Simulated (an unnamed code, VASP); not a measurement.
# BiTeI: VASP beside the unnamed code

Aim: how closely do two programs agree when they are given the same cell, functional and k mesh? The cell is taken from a series of VASP runs on this material, whose earlier steps may have relaxed, scaled or displaced it; both programs get it as it stands.

Main program and level: unnamed code; plane waves, with VASP 6.6.1 beside it; relaxation of cell and atoms at LDA and relaxation of cell and atoms at PBE.

**1. Set-up**

Symmetry: P3m1, No. 156, trigonal system. Conventional cell: a = 4.303 Å, b = 4.303 Å, c = 6.679 Å, α = 90.00°, β = 90.00°, γ = 120.00°. Nearest to Bi lie 3 Te at 3.01 Å and 3 I at 3.24 Å. Nearest to I lie 3 Bi at 3.24 Å. Te has 3 Bi at 3.01 Å nearest. Farther neighbours and most contacts between anions are not listed.

Coordinates:

```cif
data_structure
_symmetry_space_group_name_H-M 'P 1'
_symmetry_Int_Tables_number 1
_cell_length_a 4.3029
_cell_length_b 4.3029
_cell_length_c 6.6791
_cell_angle_alpha 90.000
_cell_angle_beta 90.000
_cell_angle_gamma 120.000
_cell_volume 107.10
loop_
_atom_site_label
_atom_site_type_symbol
_atom_site_fract_x
_atom_site_fract_y
_atom_site_fract_z
_atom_site_occupancy
Bi1 Bi 0.00000 0.00000 0.92105 1
I2 I 0.33333 0.66667 0.23211 1
Te3 Te 0.66667 0.33333 0.66614 1
```

**2. The unnamed code: relaxation of cell and atoms, LDA**

The unnamed code runs on its default PAW (the set named soft_2) files.

The relaxed volume is the usual yardstick between codes: its relative difference is about their pressure difference at one cell divided by the bulk modulus.

Contents of input.yaml:

```yaml
crystal:
  lattice:
    - [4.3028899772, 0.0, 0.0]
    - [-2.1514449886, 3.7264120299, 0.0]
    - [0.0, 0.0, 6.6791074146]
  atoms:
    - { symbol: Bi, position: [0.0, 0.0, 0.921052216] }
    - { symbol: I, position: [0.3333333333, 0.6666666667, 0.2321116387] }
    - { symbol: Te, position: [0.6666666667, 0.3333333333, 0.6661361353] }
hamiltonian:
  xc: lda
  pseudopotentials: { kind: paw }
kpoints:
  mp_grid: { grid: [8, 8, 4] }
scf:
  occupations: { method: gaussian, width: 0.03 }
relax:
  f_tol: 0.01
  max_steps: 60
  cell: { stress_tol: 0.05 }
output:
  forces: true
  stress: true
```

Run with:

```bash
$ dft run input.yaml --threads 4 --pin off --max-ram 9216MiB --backend cpu --events-out ev --progress --plain --runs-dir out
```

Numbers of over 12 decimals in the logs are rounded to 6 here.

Log:

```text
Engine: dft, aarch64-unknown-linux-gnu
Pseudopotentials: kind: paw
Pseudopotential: Bi, paw, valence charge 15, recommended cutoff 420 eV (normal), Bi.paw
Pseudopotential: I, paw, valence charge 17, recommended cutoff 420 eV (normal), I.paw
Pseudopotential: Te, paw, valence charge 16, recommended cutoff 420 eV (normal), Te.paw
Functional definition: SPW92
  exchange = slater_x
  correlation = pw_c
Crystal: 3 atoms, lattice volume = 107.095 Å³
Basis set: ecut = 420 eV, 2069 PW (Γ)
Bands: 29, of which v1, the nominal top of the filled ones, is band 24 counted from 1 (23 counted from 0)
Symmetry: 6 space group operations
Space group: P3m1 (ITA 156), of the structure as read, at distance tolerance 4.7e-5 Å
k-points: 35 of 256 (time reversal used)
Non-local potential: Bi, projectors of the file, l = 0: 2, l = 1: 2, l = 2: 2, l = 3: 2
Non-local potential: I, projectors of the file, l = 0: 2, l = 1: 2, l = 2: 2, l = 3: 2
Non-local potential: Te, projectors of the file, l = 0: 2, l = 1: 2, l = 2: 2, l = 3: 2
PAW form: soft (Blöchl's): semilocal exchange-correlation on the pseudo side does not see the compensation charge
PAW frozen core: Bi, regenerated for the run's functional, and the local potential with it (the file was generated under x = pbe(κ = 0.804, μ = 0.219515), c = pbe(β = 0.066725))
PAW frozen core: I, regenerated for the run's functional, and the local potential with it (the file was generated under x = pbe(κ = 0.804, μ = 0.219515), c = pbe(β = 0.066725))
PAW frozen core: Te, regenerated for the run's functional, and the local potential with it (the file was generated under x = pbe(κ = 0.804, μ = 0.219515), c = pbe(β = 0.066725))
PAW one-centre angular grid: Bi, 590 points (default); XC on 64 Gauss nodes
PAW one-centre angular grid: I, 590 points (default); XC on 64 Gauss nodes
PAW one-centre angular grid: Te, 590 points (default); XC on 64 Gauss nodes
Initial density: superposition of atomic densities (neutral atoms: chi_scale 0, normalization atom), corrected by the library's trained network
Initial wavefunctions: pseudopotential atomic-orbital guess
Functional: x = slater, c = lda
SCF iter   1: F=—  HF=-26269.918254 eV  |F-HF|=—  |Δ(HF+E_count)|=         —  Δρ=4.04e-3  dr2=1.03e-2  ethr=1.77e-3  ⟨swp⟩=8.3  Hψ=5194  notcnv=0
preconditioner: auto → Resta (q_TF=auto, 2.387 Å⁻¹)  ε∞=3.8  [insulator: Δε(μ)=0.997 eV  Ē_g=9.055 eV  σ=0.030 eV  W_gap=1.00  n_scr=22 (ndim 8)  ℏωp=15.2 eV  f_vac=0.034  D(μ)=0.00/eV (n_scr^D=0)  ε∞_Penn≈3.8]
SCF iter   2: F=—  HF=-26269.914411 eV  |F-HF|=—  |Δ(HF+E_count)|=   3.84e-3  Δρ=2.17e-3  dr2=2.34e-3  ethr=2.15e-5  ⟨swp⟩=2.2  Hψ=2033  notcnv=0  defer=32
SCF iter   3: F=—  HF=-26269.914043 eV  |F-HF|=—  |Δ(HF+E_count)|=   3.67e-4  Δρ=3.91e-4  dr2=2.49e-4  ethr=4.87e-6  ⟨swp⟩=2.4  Hψ=1824  notcnv=0  defer=32
SCF iter   4: F=—  HF=-26269.913998 eV  |F-HF|=—  |Δ(HF+E_count)|=   4.59e-5  Δρ=1.27e-4  dr2=2.03e-5  ethr=5.19e-7  ⟨swp⟩=2.4  Hψ=1473  notcnv=0  defer=32
SCF iter   5: F=—  HF=-26269.913992 eV  |F-HF|=—  |Δ(HF+E_count)|=   5.58e-6  Δρ=2.84e-5  dr2=1.16e-6  ethr=4.23e-8  ⟨swp⟩=2.6  Hψ=1676  notcnv=0  defer=32
SCF iter   6: F=—  HF=-26269.913992 eV  |F-HF|=—  |Δ(HF+E_count)|=   6.25e-9  Δρ=9.59e-6  dr2=1.45e-7  ethr=2.41e-9  ⟨swp⟩=2.0  Hψ=1645  notcnv=0  defer=32
SCF iter   7: F=-26269.913992 eV  HF=-26269.913992 eV  |F-HF|=4.35e-9  |Δ(HF+E_count)|=   4.01e-8  Δρ=2.53e-6  dr2=2.11e-8  ethr=2.08e-10  ⟨swp⟩=5.0  Hψ=3640  notcnv=0
SCF 1 converged in 7 iterations: F = -26269.913992 eV  dr2 = 2.11e-8
  greatest PAW one-centre occupation: 1.000 electrons in one spin orbital (limit 2), on the I atom at site 1 (counted from 0), in its partial waves of l = 2
relax step   1: F+E_penalty+E_count = -26269.91399200 eV  Δ(F+E_penalty+E_count) = +0.000e0 eV  max|allowed force component| = 3.969e-2 eV/Å  Δτ_max = 0.0000 Å  P = -0.116 GPa  Ω = 107.095 Å³  (7 SCF iters, dr2 threshold 1.00e-7 eV, accepted)
[...]
relax step   2: F+E_penalty+E_count = -26269.91402841 eV  Δ(F+E_penalty+E_count) = -3.640e-5 eV  max|allowed force component| = 4.425e-2 eV/Å  Δτ_max = 0.0058 Å  P = +0.103 GPa  Ω = 106.816 Å³  energy of the carried Pulay correction = +5.465e-5 eV  (4 SCF iters, dr2 threshold 9.85e-8 eV, rejected (line search))
[...]
relax step   3: F+E_penalty+E_count = -26269.91416791 eV  Δ(F+E_penalty+E_count) = -1.759e-4 eV  max|allowed force component| = 7.588e-4 eV/Å  Δτ_max = 0.0027 Å  P = +0.003 GPa  Ω = 106.926 Å³  energy of the carried Pulay correction = +3.296e-5 eV  (7 SCF iters, accepted)
[...]
relax step   4: F+E_penalty+E_count = -26269.91413043 eV  Δ(F+E_penalty+E_count) = +3.748e-5 eV  max|allowed force component| = 7.563e-4 eV/Å  Δτ_max = 0.0000 Å  P = +0.003 GPa  Ω = 106.926 Å³  stress off target by 6.46e-3 GPa  SCF on the basis re-selected at this cell (its energy is not comparable with the rows above)  (4 SCF iters)
basis re-selected at this cell: Δ(F+E_penalty+E_count) = +3.748e-5 eV, ΔP = +0.000 GPa vs the last step (what re-selecting the basis moved, of the pressure what is left beyond the Pulay correction that the steps carried, after the strain that the cell walked since its last selection, with what the two solves' SCF thresholds leave and, on support functions, any second-order correction that the steps lacked; it is no m [...]
SCF converged after 4 iterations
Free energy (F): -26269.914130 eV
Harris-Foulkes:  -26269.914130 eV  (|F-HF|=1.09e-11)
Internal energy: -26269.914130 eV  (E = F + TS)
E sigma→0 (E₀):  -26269.914130 eV
Fermi energy:    8.272572 eV
--- Per-component energies (eV) ---
  E_band       = -756.800497
  E_kinetic    = 674.606744
  E_local      = -4837.676359  (includes V_loc(G=0)·N_el)
  E_nonlocal   = 174.159414
  E_hartree    = 2350.591169
  E_xc         = -402.836401
  E_vxc        = -379.514269  (∫ρ·V_xc dr)
  E_paw        = -19521.518477  (= ΣΔE_a)
  E_vpaw       = -1089.557908  (= ΣTr[D̂ρ^β])
  E_aug_tail   = -0.000649  (compensation charges beyond the density's cutoff)
  E_ewald      = -4708.694563
  E_core_change = 1.454991  (= ΣΔE_core)
  E_smearing   = -0.000000  (= −TS)
  E_closure    = -0.000000  (closes the sum)
  Σ components = -26269.914130   (vs F -26269.914130, Δ=0.00e0)
--- Forces (eV/Å), atoms counted from 1 ---
  atom   1  Bi     0.00000000     0.00000000    -0.00074056
  atom   2  I      0.00000000     0.00000000    -0.00001466
  atom   3  Te     0.00000000    -0.00000000     0.00075685
  max |Σ_I F_I| component: 1.63e-6 eV/Å
--- Stress (GPa, compression-positive) ---
        0.000584       0.000000      -0.000000
        0.000000       0.000584      -0.000000
       -0.000000      -0.000000       0.006464
  P = ⅓ Tr σ = 0.0025 GPa (0.025 kbar)
--- Relaxed structure (3 steps of the walk, 2 accepted, 1 SCFs on fresh bases) ---
  F+E_penalty+E_count = -26269.91413043 eV   max|allowed force component| = 7.563e-4 eV/Å   (the final SCF, on the basis selected at the relaxed cell)
  cell:  # Å, volume = 106.9264 Å³
    - [4.300564, 0.0, -3.297229776632654e-19]
    - [-2.150282, 3.724398, 1.648614888316339e-19]
    - [-5.118083884452391e-19, 0, 6.675803]
  atoms:
    - { symbol: Bi, position: [0, 0, 0.920846] }
    - { symbol: I, position: [0.333333, 0.666667, 0.231910] }
    - { symbol: Te, position: [0.666667, 0.333333, 0.666545] }
```

Run time: 9.5 s. Hardware: 4 threads of Arm Neoverse V2, shared host; peak memory 0.44 GiB.

**3. VASP: relaxation of cell and atoms, LDA**

The same cell, functional (in two slightly different forms), mesh and smearing now go to VASP, with its own data sets and cutoff.

Lines of VASP's logs that name or quote its potential files are left out.

Contents of INCAR:

```
SYSTEM = BiTeI
PREC = Accurate
ENCUT = 450
EDIFF = 1E-07
NELM = 100
ISMEAR = 0
SIGMA = 0.03
LREAL = .FALSE.
ALGO = Normal
GGA = CA
NBANDS = 20
LORBIT = 11
LWAVE = .FALSE.
LCHARG = .FALSE.
KPAR = 2
IBRION = 2
NSW = 50
ISIF = 3
EDIFFG = -0.002
```

Contents of POSCAR:

```
BiTeI
1.0
    4.3028899772      0.0000000000      0.0000000000
   -2.1514449886      3.7264120299      0.0000000000
    0.0000000000      0.0000000000      6.6791074146
Bi I Te
1 1 1
Direct
    0.0000000000      0.0000000000      0.9210522160
    0.3333333333      0.6666666667      0.2321116387
    0.6666666667      0.3333333333      0.6661361353
```

Contents of KPOINTS:

```
Automatic mesh
0
Gamma
8 8 4
0 0 0
```

PAW data sets: Bi_d, I and Te (LDA family, release 64).

Run with:

```bash
$ mpirun -np 2 vasp_std
```

Log:

```text
[banner, memory and clock lines left out]
running    2 mpi-ranks, on    1 nodes
 distrk:  each k-point on    1 cores,    2 groups
 distr:  one band on    1 cores,    1 groups

 POSCAR found type information on POSCAR BiI Te
 POSCAR found :  3 types and       3 ions
 LDA part: xc-table for (Slater(with rela. corr.)+CA(PZ))
 , standard interpolation
 POSCAR, INCAR and KPOINTS ok, starting setup
 FFT: planning ... GRIDC
 FFT: planning ... GRID_SOFT
 FFT: planning ... GRID
 WAVECAR not read
 entering main loop
       N       E                     dE             d eps       ncg     rms          rms(c)
DAV:   1     0.204931634011E+03    0.20493E+03   -0.11029E+04  1408   0.122E+03
DAV:   2     0.681796668521E+01   -0.19811E+03   -0.19212E+03  1580   0.297E+02
DAV:   3    -0.109667426527E+02   -0.17785E+02   -0.17476E+02  1704   0.971E+01
DAV:   4    -0.115459631092E+02   -0.57922E+00   -0.57841E+00  1800   0.200E+01
DAV:   5    -0.115622497508E+02   -0.16287E-01   -0.16286E-01  1908   0.297E+00    0.563E+00
DAV:   6    -0.113840190739E+02    0.17823E+00   -0.62099E-01  1916   0.441E+00    0.400E+00
DAV:   7    -0.113765476408E+02    0.74714E-02   -0.10583E-01  1640   0.151E+00    0.134E+00
DAV:   8    -0.113755546070E+02    0.99303E-03   -0.92781E-03  1616   0.655E-01    0.353E-01
DAV:   9    -0.113754077237E+02    0.14688E-03   -0.12392E-03  1624   0.217E-01    0.118E-01
DAV:  10    -0.113754124082E+02   -0.46845E-05   -0.14216E-04  1636   0.640E-02    0.284E-02
DAV:  11    -0.113754144274E+02   -0.20192E-05   -0.13069E-05  2140   0.207E-02    0.135E-02
DAV:  12    -0.113754146581E+02   -0.23073E-06   -0.71232E-07  1640   0.488E-03    0.242E-03
DAV:  13    -0.113754146588E+02   -0.66120E-09   -0.60757E-08  1060   0.206E-03
   1 F= -.11375415E+02 E0= -.11375415E+02  d E =-.113754E+02
[...]
2 F= -.11375416E+02 E0= -.11375416E+02  d E =-.121396E-05
[...]
3 F= -.11375416E+02 E0= -.11375416E+02  d E =-.159610E-05
[...]
4 F= -.11375416E+02 E0= -.11375416E+02  d E =-.146311E-05
 curvature:  -0.24 expect dE=-0.849E-07 dE for cont linesearch -0.150E-09
 trial: gam= 0.06344 g(F)=  0.347E-06 g(S)=  0.869E-08 ort = 0.546E-07 (trialstep = 0.896E+00)
 search vector abs. value=  0.382E-06
 bond charge predicted
       N       E                     dE             d eps       ncg     rms          rms(c)
DAV:   1    -0.113754161665E+02   -0.42827E-07   -0.71461E-05  1692   0.446E-02    0.166E-03
DAV:   2    -0.113754163545E+02   -0.18798E-06   -0.23950E-06  1896   0.112E-02    0.105E-03
DAV:   3    -0.113754163452E+02    0.92846E-08   -0.61841E-08   820   0.237E-03
   5 F= -.11375416E+02 E0= -.11375416E+02  d E =-.223328E-06
 trial-energy change:   -0.000000  1 .order   -0.000000   -0.000000   -0.000000
 step:   1.2095(harm=  1.2095)  dis= 0.00007  next Energy=   -11.375416 (dE=-0.217E-06)
 reached required accuracy - stopping structural energy minimisation
```

Parts of OUTCAR (step 3):

```text
ion  position               nearest neighbor table
   1  0.000  0.000  0.921-   3 3.01   3 3.01   3 3.01   2 3.24   2 3.24   2 3.24
   2  0.333  0.667  0.232-   1 3.24   1 3.24   1 3.24
   3  0.667  0.333  0.666-   1 3.01   1 3.01   1 3.01

  LATTYP: Found a hexagonal cell.
 ALAT       =     4.3028899772
 C/A-ratio  =     1.5522375543

 Subroutine GETGRP returns: Found  6 space group operations
 (whereof  6 operations were pure point group operations)

The static configuration has the point symmetry C_3v.

 Found     35 irreducible k-points:

   k-points           NKPTS =     35   k-points in BZ     NKDIM =     35   number of bands    NBANDS=     20

   dimension x,y,z NGX =    30 NGY =   30 NGZ =   48
   dimension x,y,z NGXF=    60 NGYF=   60 NGZF=   96

   ENCUT  =  450.0 eV  33.07 Ry    5.75 a.u.   7.44  7.44 11.55*2*pi/ulx,y,z

   NELECT =      28.0000    total number of electrons

 k-points in reciprocal lattice and weights: Automatic mesh
   0.00000000  0.00000000  0.00000000       0.004
   0.12500000 -0.00000000  0.00000000       0.023
   0.25000000 -0.00000000  0.00000000       0.023
   0.37500000 -0.00000000  0.00000000       0.023
   0.50000000 -0.00000000  0.00000000       0.012
   0.12500000  0.12500000  0.00000000       0.023
   0.25000000  0.12500000  0.00000000       0.047
   0.37500000  0.12500000  0.00000000       0.047
   0.25000000  0.25000000  0.00000000       0.023
[...]
0.25000000  0.25000000  0.50000000       0.023
   0.37500000  0.25000000  0.50000000       0.023

 average (electrostatic) potential at core
       1-106.0563       2 -91.2314       3 -89.7826

 E-fermi :   5.1205

 k-point     1 :       0.0000    0.0000    0.0000
  band No.  band energies     occupation
    ...
     10       3.4426      2.00000
     11       3.4426      2.00000
     12       3.9002      2.00000
     13       3.9002      2.00000
     14       4.0367      2.00000
     15       6.4831      0.00000
     16       6.9454      0.00000
     17       6.9454      0.00000
     18      10.6568      0.00000
     19      11.1763      0.00000
    ...

 k-point     2 :       0.1250   -0.0000    0.0000
  band No.  band energies     occupation
    ...
     10       2.8185      2.00000
     11       3.0398      2.00000
     12       4.0775      2.00000
     13       4.1468      2.00000
     14       4.5719      2.00000
     15       6.5393      0.00000
     16       6.8777      0.00000
     17       7.0541      0.00000
     18      10.3635      0.00000
     19      11.1188      0.00000
    ...

 k-point     3 :       0.2500   -0.0000    0.0000
  band No.  band energies     occupation
    ...
     10       1.9547      2.00000
     11       2.4900      2.00000
     12       3.7872      2.00000
     13       4.1140      2.00000
     14       4.5216      2.00000
     15       6.4907      0.00000
     16       7.2160      0.00000
     17       7.6585      0.00000
     18       9.5498      0.00000
     19      11.2352      0.00000
    ...

  Total        0.0033118      0.0033118      0.0027889     -0.0000000      0.0000000     -0.0000000
  in kB        0.0495340      0.0495340      0.0417126     -0.0000000      0.0000000     -0.0000000
  external PRESSURE =       0.0469269 kB  Pullay stress =       0.0000000 kB

  energy-cutoff  :      450.00
  volume of cell :      107.12
      direct lattice vectors                 reciprocal lattice vectors
     4.303223405  0.000000000  0.000000000     0.232383938  0.134166929 -0.000000000
    -2.151611702  3.726700787  0.000000000     0.000000000  0.268333858 -0.000000000
     0.000000000  0.000000000  6.679610996    -0.000000000 -0.000000000  0.149709317

 POSITION                                       TOTAL-FORCE (eV/Angst)
 -----------------------------------------------------------------------------------
     -2.15161      3.72670      6.15214        -0.000000     -0.000000     -0.000341
     -0.00000      2.48447      1.55051        -0.000000      0.000000      0.000237
      2.15161      1.24223      4.44957         0.000000      0.000000      0.000104
 -----------------------------------------------------------------------------------
    total drift:                               -0.000000     -0.000000      0.000233

  FREE ENERGIE OF THE ION-ELECTRON SYSTEM (eV)
  ---------------------------------------------------
  free  energy   TOTEN  =       -11.3754163452 eV

  energy  without entropy=      -11.3754163452  energy(sigma->0) =      -11.37541635

 reached required accuracy - stopping structural energy minimisation

 total charge
# of ion       s       p       d       tot
------------------------------------------
    1        1.614   1.132   9.950  12.696
    2        1.527   2.738   0.017   4.283
    3        1.410   1.933   0.026   3.369
--------------------------------------------------
tot          4.551   5.803   9.994  20.347

[... 3 further parts left out ...]
```

CONTCAR:

```
BiTeI
   1.00000000000000
     4.3032234047130924    0.0000000000000000    0.0000000000000000
    -2.1516117023565462    3.7267007865966475    0.0000000000000000
     0.0000000000000000    0.0000000000000000    6.6796109961851116
  Bi              I               Te
     1     1     1
Direct
     0.0000000000000000    1.0000000000000000    0.9210321768152944
     0.3333333332999970    0.6666666667000030    0.2321259669136310
     0.6666666667000030    0.3333333332999970    0.6661418462710722
```

The run keeps the 6 symmetry operations of its start, so it cannot find a distortion of lower symmetry.

**4. Differences**

Known differences besides the potentials themselves: the two LDA forms differ slightly; both relaxations stop at a tolerance, which leaves soft axes loose, and VASP keeps its plane-wave basis; the data sets hold 48 valence electrons in the unnamed code (default PAW (the set named soft_2) files) and 28 in VASP; the cutoff is 420 eV in the unnamed code and 450 eV in VASP; VASP's log shows a relativistic correction to its local exchange, the unnamed code's none; the unnamed code adds a Pulay correction to the stress that steers its cell, VASP none. Total energies have different zeros and are not compared.

The two programs side by side:

```csv
quantity,unnamed code,VASP,difference
volume (Å³),106.93,107.12,-0.18 %
"edge a after relaxation, in the typed setting (Å)",4.301,4.303,-0.06 %
"edge c after relaxation, in the typed setting (Å)",6.676,6.680,-0.06 %
```

The walks stopped with 0.00 GPa left in the unnamed code and 0.00 GPa in VASP; each walk ends within a tolerance, so the volume difference is uncertain by about these residues over the bulk modulus, most in soft cells.

(Continued in part 2 of 2.)

[Lines on the potential files, build, host, timing and source positions are cut from VASP's logs without a mark.]

[Logs are printed without paths, hosts, clocks, repeated set-up lines and the standing remarks that a program may print on its own settings, such as how far it seeks lower states.]

[Hosts, paths, dates, database ids (printed as entryN), source tags and the programs' standing remarks are cut or masked in the printed files.]
